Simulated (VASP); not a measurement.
**Dynamics of CoSn at finite temperature**

How do the atoms of CoSn move at these temperatures? The start is a computed cell from the Materials Project.

Calculated with VASP 6.6.1; PBE, spin-polarised from a ferromagnetic start; plane waves and PAW (Sn, Co).

**1. The structure**

Symmetry: P6/mmm, No. 191, hexagonal system. The conventional cell has a = 5.246 Å, b = 5.246 Å, c = 4.188 Å, α = 90.00°, β = 90.00°, γ = 120.00°. Nearest to Sn lie 6 Co at 2.62 Å. Sn has 6 Co at 2.58 Å nearest. Nearest to Co lie 6 Sn at 2.58 to 2.62 Å and 4 Co at 2.62 Å. Farther neighbours are not listed.

Structure file:

```
Sn Co
1.0
     5.24604    0.00000    0.00000
    -2.62302    4.54320    0.00000
     0.00000    0.00000    4.18759
Sn Co
3 3
Direct
  0.00000 0.00000 0.00000
  0.33333 0.66667 0.50000
  0.66667 0.33333 0.50000
  0.50000 0.00000 0.00000
  0.50000 0.50000 0.00000
  0.00000 0.50000 0.00000
```

**2. Relax the host**

The later steps need the crystal at this functional's own lattice; a raised cutoff keeps the stress reliable while the cell changes.

File INCAR:

```
SYSTEM = CoSn
PREC = Accurate
ENCUT = 350
EDIFF = 1E-06
NELM = 120
ISMEAR = 1
SIGMA = 0.15
LREAL = .FALSE.
ALGO = Normal
GGA = PE
NBANDS = 32
ISPIN = 2
MAGMOM = 0 0 0 2 2 2
LASPH = .TRUE.
LMAXMIX = 4
LORBIT = 11
LWAVE = .FALSE.
LCHARG = .FALSE.
KPAR = 4
IBRION = 2
NSW = 40
ISIF = 3
EDIFFG = -0.02
POTIM = 0.4
```

File POSCAR:

```
CoSn
1.0
    5.2460399276      0.0000000000      0.0000000000
   -2.6230199638      4.5432038466      0.0000000000
    0.0000000000      0.0000000000      4.1875903000
Sn Co
3 3
Direct
    0.0000000000      0.0000000000      0.0000000000
    0.3333333333      0.6666666667      0.5000000000
    0.6666666667      0.3333333333      0.5000000000
    0.5000000000      0.0000000000      0.0000000000
    0.5000000000      0.5000000000      0.0000000000
    0.0000000000      0.5000000000      0.0000000000
```

File KPOINTS:

```
Automatic mesh
0
Gamma
5 5 6
0 0 0
```

PAW data sets: Sn and Co (PBE family, release 64).

Launch:

```sh
$ mpirun -np 4 vasp_std
```

The program printed:

```text
[banner, memory and clock lines left out]
running    4 mpi-ranks, on    1 nodes
 distrk:  each k-point on    1 cores,    4 groups
 distr:  one band on    1 cores,    1 groups

 POSCAR found type information on POSCAR SnCo
 POSCAR found :  2 types and       6 ions
 LDA part: xc-table for (Slater+PW92), standard interpolation
 POSCAR, INCAR and KPOINTS ok, starting setup
 FFT: planning ... GRIDC
 FFT: planning ... GRID_SOFT
 FFT: planning ... GRID
 WAVECAR not read
 entering main loop
       N       E                     dE             d eps       ncg     rms          rms(c)
DAV:   1     0.199138611105E+03    0.19914E+03   -0.12196E+04  2560   0.900E+02
DAV:   2    -0.243057152226E+02   -0.22344E+03   -0.21029E+03  2640   0.240E+02
DAV:   3    -0.348732219556E+02   -0.10568E+02   -0.10240E+02  3152   0.650E+01
DAV:   4    -0.350345741096E+02   -0.16135E+00   -0.16117E+00  2912   0.800E+00
DAV:   5    -0.350398941723E+02   -0.53201E-02   -0.53199E-02  3896   0.126E+00    0.168E+01
DAV:   6    -0.387879478111E+02   -0.37481E+01   -0.28704E+01  2928   0.723E+01    0.201E+01
DAV:   7    -0.333272669974E+02    0.54607E+01   -0.17270E+01  3064   0.524E+01    0.590E+00
DAV:   8    -0.332219097332E+02    0.10536E+00   -0.15991E+00  3120   0.761E+00    0.259E+00
DAV:   9    -0.332091458250E+02    0.12764E-01   -0.14147E-01  3176   0.398E+00    0.103E+00
DAV:  10    -0.332067370246E+02    0.24088E-02   -0.11397E-02  3424   0.770E-01    0.368E-01
DAV:  11    -0.332056976538E+02    0.10394E-02   -0.23228E-03  3168   0.372E-01    0.129E-01
DAV:  12    -0.332056890584E+02    0.85955E-05   -0.31957E-04  3016   0.135E-01    0.539E-02
DAV:  13    -0.332057264729E+02   -0.37415E-04   -0.97812E-05  3304   0.717E-02    0.266E-02
DAV:  14    -0.332057368133E+02   -0.10340E-04   -0.18680E-05  3320   0.304E-02    0.133E-02
DAV:  15    -0.332057392009E+02   -0.23876E-05   -0.85990E-06  3088   0.246E-02    0.627E-03
DAV:  16    -0.332057394736E+02   -0.27274E-06   -0.23634E-06  2280   0.120E-02
   1 F= -.33205739E+02 E0= -.33207507E+02  d E =-.332057E+02  mag=    -0.0031
 curvature:   0.00 expect dE= 0.000E+00 dE for cont linesearch  0.000E+00
 trial: gam= 0.00000 g(F)=  0.106E-47 g(S)=  0.908E-01 ort = 0.000E+00 (trialstep = 0.100E+01)
 search vector abs. value=  0.908E-01
 bond charge predicted
       N       E                     dE             d eps       ncg     rms          rms(c)
DAV:   1    -0.342483128115E+02   -0.10426E+01   -0.96405E+00  2816   0.363E+01    0.903E+00
DAV:   2    -0.372365301311E+02   -0.29882E+01   -0.28598E+01  2976   0.571E+01    0.160E+01
DAV:   3    -0.332479043745E+02    0.39886E+01   -0.99723E+00  2976   0.385E+01    0.174E+00
DAV:   4    -0.332442808327E+02    0.36235E-02   -0.25413E-01  2608   0.311E+00    0.119E+00
DAV:   5    -0.332235308278E+02    0.20750E-01   -0.17829E-02  3656   0.150E+00    0.197E-01
DAV:   6    -0.332229746545E+02    0.55617E-03   -0.21705E-03  2840   0.298E-01    0.559E-02
DAV:   7    -0.332229869774E+02   -0.12323E-04   -0.16617E-04  3080   0.117E-01    0.268E-02
DAV:   8    -0.332229969640E+02   -0.99866E-05   -0.11253E-05  3592   0.233E-02    0.131E-02
DAV:   9    -0.332229972906E+02   -0.32659E-06   -0.50899E-06  2952   0.282E-02
   2 F= -.33222997E+02 E0= -.33225120E+02  d E =-.172578E-01  mag=    -0.0001
 trial-energy change:   -0.017258  1 .order   -0.019377   -0.090755    0.052001
 step:   0.6146(harm=  0.6357)  dis= 0.00000  next Energy=   -33.233138 (dE=-0.274E-01)
 bond charge predicted
       N       E                     dE             d eps       ncg     rms          rms(c)
DAV:   1    -0.333886237497E+02   -0.16563E+00   -0.14211E+00  2832   0.137E+01    0.362E+00
DAV:   2    -0.338778621621E+02   -0.48924E+00   -0.29389E+00  2976   0.228E+01    0.622E+00
DAV:   3    -0.332352817235E+02    0.64258E+00   -0.14764E+00  2928   0.168E+01    0.499E-01
DAV:   4    -0.332354305630E+02   -0.14884E-03   -0.47367E-02  2640   0.905E-01    0.414E-01
DAV:   5    -0.332332206269E+02    0.22099E-02   -0.36327E-03  3360   0.731E-01    0.631E-02
DAV:   6    -0.332331957217E+02    0.24905E-04   -0.25162E-04  2808   0.127E-01    0.338E-02
DAV:   7    -0.332331899908E+02    0.57309E-05   -0.15565E-05  3888   0.286E-02    0.971E-03
DAV:   8    -0.332331899638E+02    0.26979E-07   -0.24748E-06  2528   0.104E-02
   3 F= -.33233190E+02 E0= -.33235178E+02  d E =-.274505E-01  mag=    -0.0000
 curvature:  -0.32 expect dE=-0.170E-04 dE for cont linesearch -0.165E-04
 trial: gam=-0.02334 g(F)=  0.685E-47 g(S)=  0.537E-04 ort = 0.217E-02 (trialstep = 0.923E+00)
 search vector abs. value=  0.175E-05
 reached required accuracy - stopping structural energy minimisation
```

It took 48 s on 4 MPI ranks of Intel Xeon Platinum 8488C (Sapphire Rapids), shared host; peak memory 0.92 GiB.

The logs omit lines about the potential files and the build; timing stands in the text.

OUTCAR, selected parts (step 2):

```text
ion  position               nearest neighbor table
   1  0.000  0.000  0.000-   4 2.62   4 2.62   6 2.62   6 2.62   5 2.62   5 2.62   3 3.68   3 3.68
                             2 3.68   2 3.68   2 3.68   3 3.68   2 3.68   3 3.68   2 3.68   3 3.68
   2  0.333  0.667  0.500-   6 2.58   6 2.58   4 2.58   4 2.58   5 2.58   5 2.58   3 3.03   3 3.03
                             3 3.03   1 3.68   1 3.68   1 3.68   1 3.68   1 3.68   1 3.68
   3  0.667  0.333  0.500-   6 2.58   6 2.58   4 2.58   4 2.58   5 2.58   5 2.58   2 3.03   2 3.03
                             2 3.03   1 3.68   1 3.68   1 3.68   1 3.68   1 3.68   1 3.68
   4  0.500  0.000  0.000-   2 2.58   3 2.58   2 2.58   3 2.58   1 2.62   1 2.62   6 2.62   5 2.62
                             5 2.62   6 2.62
   5  0.500  0.500  0.000-   2 2.58   3 2.58   2 2.58   3 2.58   6 2.62   6 2.62   1 2.62   4 2.62
                             4 2.62   1 2.62
   6  0.000  0.500  0.000-   2 2.58   3 2.58   2 2.58   3 2.58   5 2.62   5 2.62   1 2.62   1 2.62
                             4 2.62   4 2.62

  LATTYP: Found a hexagonal cell.
 ALAT       =     5.2460399276
 C/A-ratio  =     0.7982383584

 Subroutine GETGRP returns: Found 24 space group operations
 (whereof 24 operations were pure point group operations)

The static configuration has the point symmetry D_6h.

 Found     20 irreducible k-points:

   k-points           NKPTS =     20   k-points in BZ     NKDIM =     20   number of bands    NBANDS=     32

   dimension x,y,z NGX =    32 NGY =   32 NGZ =   28
   dimension x,y,z NGXF=    64 NGYF=   64 NGZF=   56

   ENCUT  =  350.0 eV  25.72 Ry    5.07 a.u.   8.00  8.00  6.39*2*pi/ulx,y,z

   NELECT =      39.0000    total number of electrons

 k-points in reciprocal lattice and weights: Automatic mesh
   0.00000000  0.00000000  0.00000000       0.007
   0.20000000  0.00000000  0.00000000       0.040
   0.40000000  0.00000000  0.00000000       0.040
   0.20000000  0.20000000  0.00000000       0.040
   0.40000000  0.20000000  0.00000000       0.040
   0.00000000  0.00000000  0.16666667       0.013
   0.20000000  0.00000000  0.16666667       0.080
   0.40000000  0.00000000  0.16666667       0.080
   0.20000000  0.20000000  0.16666667       0.080
[...]
0.20000000  0.20000000  0.50000000       0.040
   0.40000000  0.20000000  0.50000000       0.040

 average (electrostatic) potential at core
       1 -41.4846       2 -41.3129       3 -41.3129       4 -80.2950       5 -80.2950
       6 -80.2950

 E-fermi :   7.6519

 spin component 1
 k-point     1 :       0.0000    0.0000    0.0000
  band No.  band energies     occupation
    ...
     15       7.2317      1.00027
     16       7.2624      1.00074
     17       7.2624      1.00074
     18       7.2901      1.00170
     19       7.2901      1.00170
     20       8.2060     -0.00000
     21       8.2807     -0.00000
     22       9.0477     -0.00000
     23       9.0477     -0.00000
     24      10.6083     -0.00000
    ...

 k-point     2 :       0.2000    0.0000    0.0000
  band No.  band energies     occupation
    ...
     15       7.1271      1.00000
     16       7.2355      1.00031
     17       7.2791      1.00123
     18       7.3702      1.01160
     19       7.5532      0.94451
     20       8.2399     -0.00000
     21       8.7024     -0.00000
     22       9.2615     -0.00000
     23       9.6149     -0.00000
     24      10.9461      0.00000
    ...

 k-point     3 :       0.4000    0.0000    0.0000
  band No.  band energies     occupation
    ...
     14       6.4549      1.00000
     15       6.8528      1.00000
     16       7.0928      1.00000
     17       7.2760      1.00112
     18       7.3246      1.00425
     19       8.3489     -0.00000
     20       8.3905     -0.00000
     21       9.1757     -0.00000
     22       9.9146     -0.00000
     23      10.3662     -0.00000
    ...

 k-point     4 :       0.2000    0.2000    0.0000
  band No.  band energies     occupation
    ...
     14       6.3854      1.00000
     15       6.9868      1.00000
     16       7.0866      1.00000
     17       7.1982      1.00008
     18       7.4332      1.02945
     19       8.1275     -0.00003
     20       8.3521     -0.00000
     21       8.7184     -0.00000
     22      10.1458     -0.00000
     23      10.7078      0.00000
    ...

 k-point     5 :       0.4000    0.2000    0.0000
  band No.  band energies     occupation
    ...
     14       6.6095      1.00000
     15       6.7719      1.00000
     16       6.8641      1.00000
     17       7.1603      1.00002
     18       7.4640      1.03534
     19       8.5130     -0.00000
     20       9.0069     -0.00000
     21       9.0217     -0.00000
     22       9.6039     -0.00000
     23       9.6540     -0.00000
    ...

 k-point     6 :       0.0000    0.0000    0.1667
  band No.  band energies     occupation
    ...
     15       7.2185      1.00017
     16       7.2644      1.00079
     17       7.2644      1.00079
     18       7.2677      1.00087
     19       7.2677      1.00087
     20       8.2063     -0.00000
     21       8.2589     -0.00000
     22       8.6827     -0.00000
     23       8.6827     -0.00000
     24      10.4459     -0.00000
    ...

  Total        0.0587600      0.0587600      0.0380289      0.0000000      0.0000000     -0.0000000
  in kB        0.9194142      0.9194142      0.5950354      0.0000000      0.0000000     -0.0000000
  external PRESSURE =       0.8112879 kB  Pullay stress =       0.0000000 kB

  energy-cutoff  :      350.00
  volume of cell :      102.40
      direct lattice vectors                 reciprocal lattice vectors
     5.291217977  0.000000000  0.000000000     0.188992403  0.109114815  0.000000000
    -2.645608988  4.582329185  0.000000000     0.000000000  0.218229629  0.000000000
     0.000000000  0.000000000  4.223174699     0.000000000  0.000000000  0.236788689

 POSITION                                       TOTAL-FORCE (eV/Angst)
 -----------------------------------------------------------------------------------
      0.00000      0.00000      0.00000        -0.000000      0.000000     -0.000000
     -0.00000      3.05489      2.11159        -0.000000      0.000000     -0.000000
      2.64561      1.52744      2.11159         0.000000     -0.000000      0.000000
      2.64561      0.00000      0.00000        -0.000000      0.000000     -0.000000
      1.32280      2.29116      0.00000        -0.000000      0.000000     -0.000000
     -1.32280      2.29116      0.00000        -0.000000      0.000000     -0.000000
 -----------------------------------------------------------------------------------
    total drift:                               -0.000000      0.000000     -0.000000

  FREE ENERGIE OF THE ION-ELECTRON SYSTEM (eV)
  ---------------------------------------------------
  free  energy   TOTEN  =       -33.2331899638 eV

  energy  without entropy=      -33.2391545800  energy(sigma->0) =      -33.23517817

 reached required accuracy - stopping structural energy minimisation

 total charge
# of ion       s       p       d       tot
------------------------------------------
    1        1.394   1.601   0.219   3.214
    2        1.363   1.825   0.271   3.460
    3        1.363   1.825   0.271   3.460
    4        0.396   0.450   7.454   8.300
    5        0.396   0.450   7.454   8.300
    6        0.396   0.450   7.454   8.300
--------------------------------------------------
tot          5.308   6.600  23.125  35.032

 magnetization (x)
# of ion       s       p       d       tot
------------------------------------------
    1       -0.000   0.000   0.000   0.000
    2        0.000  -0.000  -0.000   0.000
    3        0.000  -0.000  -0.000   0.000
    4       -0.000  -0.000  -0.000  -0.000
    5       -0.000  -0.000  -0.000  -0.000
    6       -0.000  -0.000  -0.000  -0.000
--------------------------------------------------
tot         -0.000   0.000  -0.000  -0.000

[... 6 further parts left out ...]
```

CONTCAR:

```
CoSn
   1.00000000000000
     5.2912179767874727    0.0000000000000000    0.0000000000000000
    -2.6456089883937364    4.5823291848905736    0.0000000000000000
     0.0000000000000000    0.0000000000000000    4.2231746990765231
  Sn              Co
     3     3
Direct
     0.0000000000000000    0.0000000000000000    0.0000000000000000
     0.3333333332999970    0.6666666667000030    0.5000000000000000
     0.6666666667000030    0.3333333332999970    0.5000000000000000
     0.5000000000000000    0.0000000000000000    0.0000000000000000
     0.5000000000000000    0.5000000000000000    0.0000000000000000
     0.0000000000000000    0.5000000000000000    0.0000000000000000
```

The moments of the start collapse, so the state is non-magnetic; other starts or orders were not tried. The k-mesh is coarse for a metal. The data set Sn keeps the semicore shell frozen, which is cheaper and a little less accurate. The run keeps the 24 symmetry operations of its start, so it cannot find a distortion of lower symmetry.

The steps of the relaxation:

| step | energy less that of the first step (eV) | largest force (eV/Å) | pressure (GPa) | volume (Å³) |
| --- | --- | --- | --- | --- |
| 1 | 0.0000 | 0.0000 | 3.48 | 99.81 |
| 2 | -0.0173 | 0.0000 | -1.91 | 104.04 |
| 3 | -0.0275 | 0.0000 | 0.08 | 102.40 |

| conventional cell, symmetrised | before | after | change |
| --- | --- | --- | --- |
| a (Å) | 5.246 | 5.291 | +0.9 % |
| b (Å) | 5.246 | 5.291 | +0.9 % |
| c (Å) | 4.188 | 4.223 | +0.8 % |
| volume (Å³/atom) | 16.63 | 17.07 | +2.6 % |

Final coordinates:

```xyz
6
Lattice="5.2912 0.0000 0.0000 -2.6456 4.5823 0.0000 0.0000 0.0000 4.2232" Properties=species:S:1:pos:R:3 pbc="T T T"
Sn    0.0000    0.0000    0.0000
Sn    0.0000    3.0549    2.1116
Sn    2.6456    1.5274    2.1116
Co    2.6456    0.0000    0.0000
Co    1.3228    2.2912    0.0000
Co   -1.3228    2.2912    0.0000
```

Numbers from this step:

```
electronic cycles                               : 33
electrons                                       : 39
free energy (TOTEN)                             : -33.23 eV
energy at zero smearing                         : -33.24 eV
Fermi energy                                    : 7.652 eV
labelled metallic, from the levels on this mesh : yes
```

The spin moment in the PAW sphere vanishes on all atoms.

The run ended after 3 ionic steps, 0.027 eV below its first step, once forces and stress met EDIFFG = -0.02.

[end of part 1 of 3]

[Lines on the potential files, build, host, timing and source positions are cut from VASP's logs without a mark.]

[Logs are printed without paths, hosts, clocks, repeated set-up lines and the standing remarks that a program may print on its own settings, such as how far it seeks lower states.]

[Hosts, paths, dates, database ids (printed as entryN), source tags and the programs' standing remarks are cut or masked in the printed files.]

[Runs that stopped without an error message from VASP are left out.]
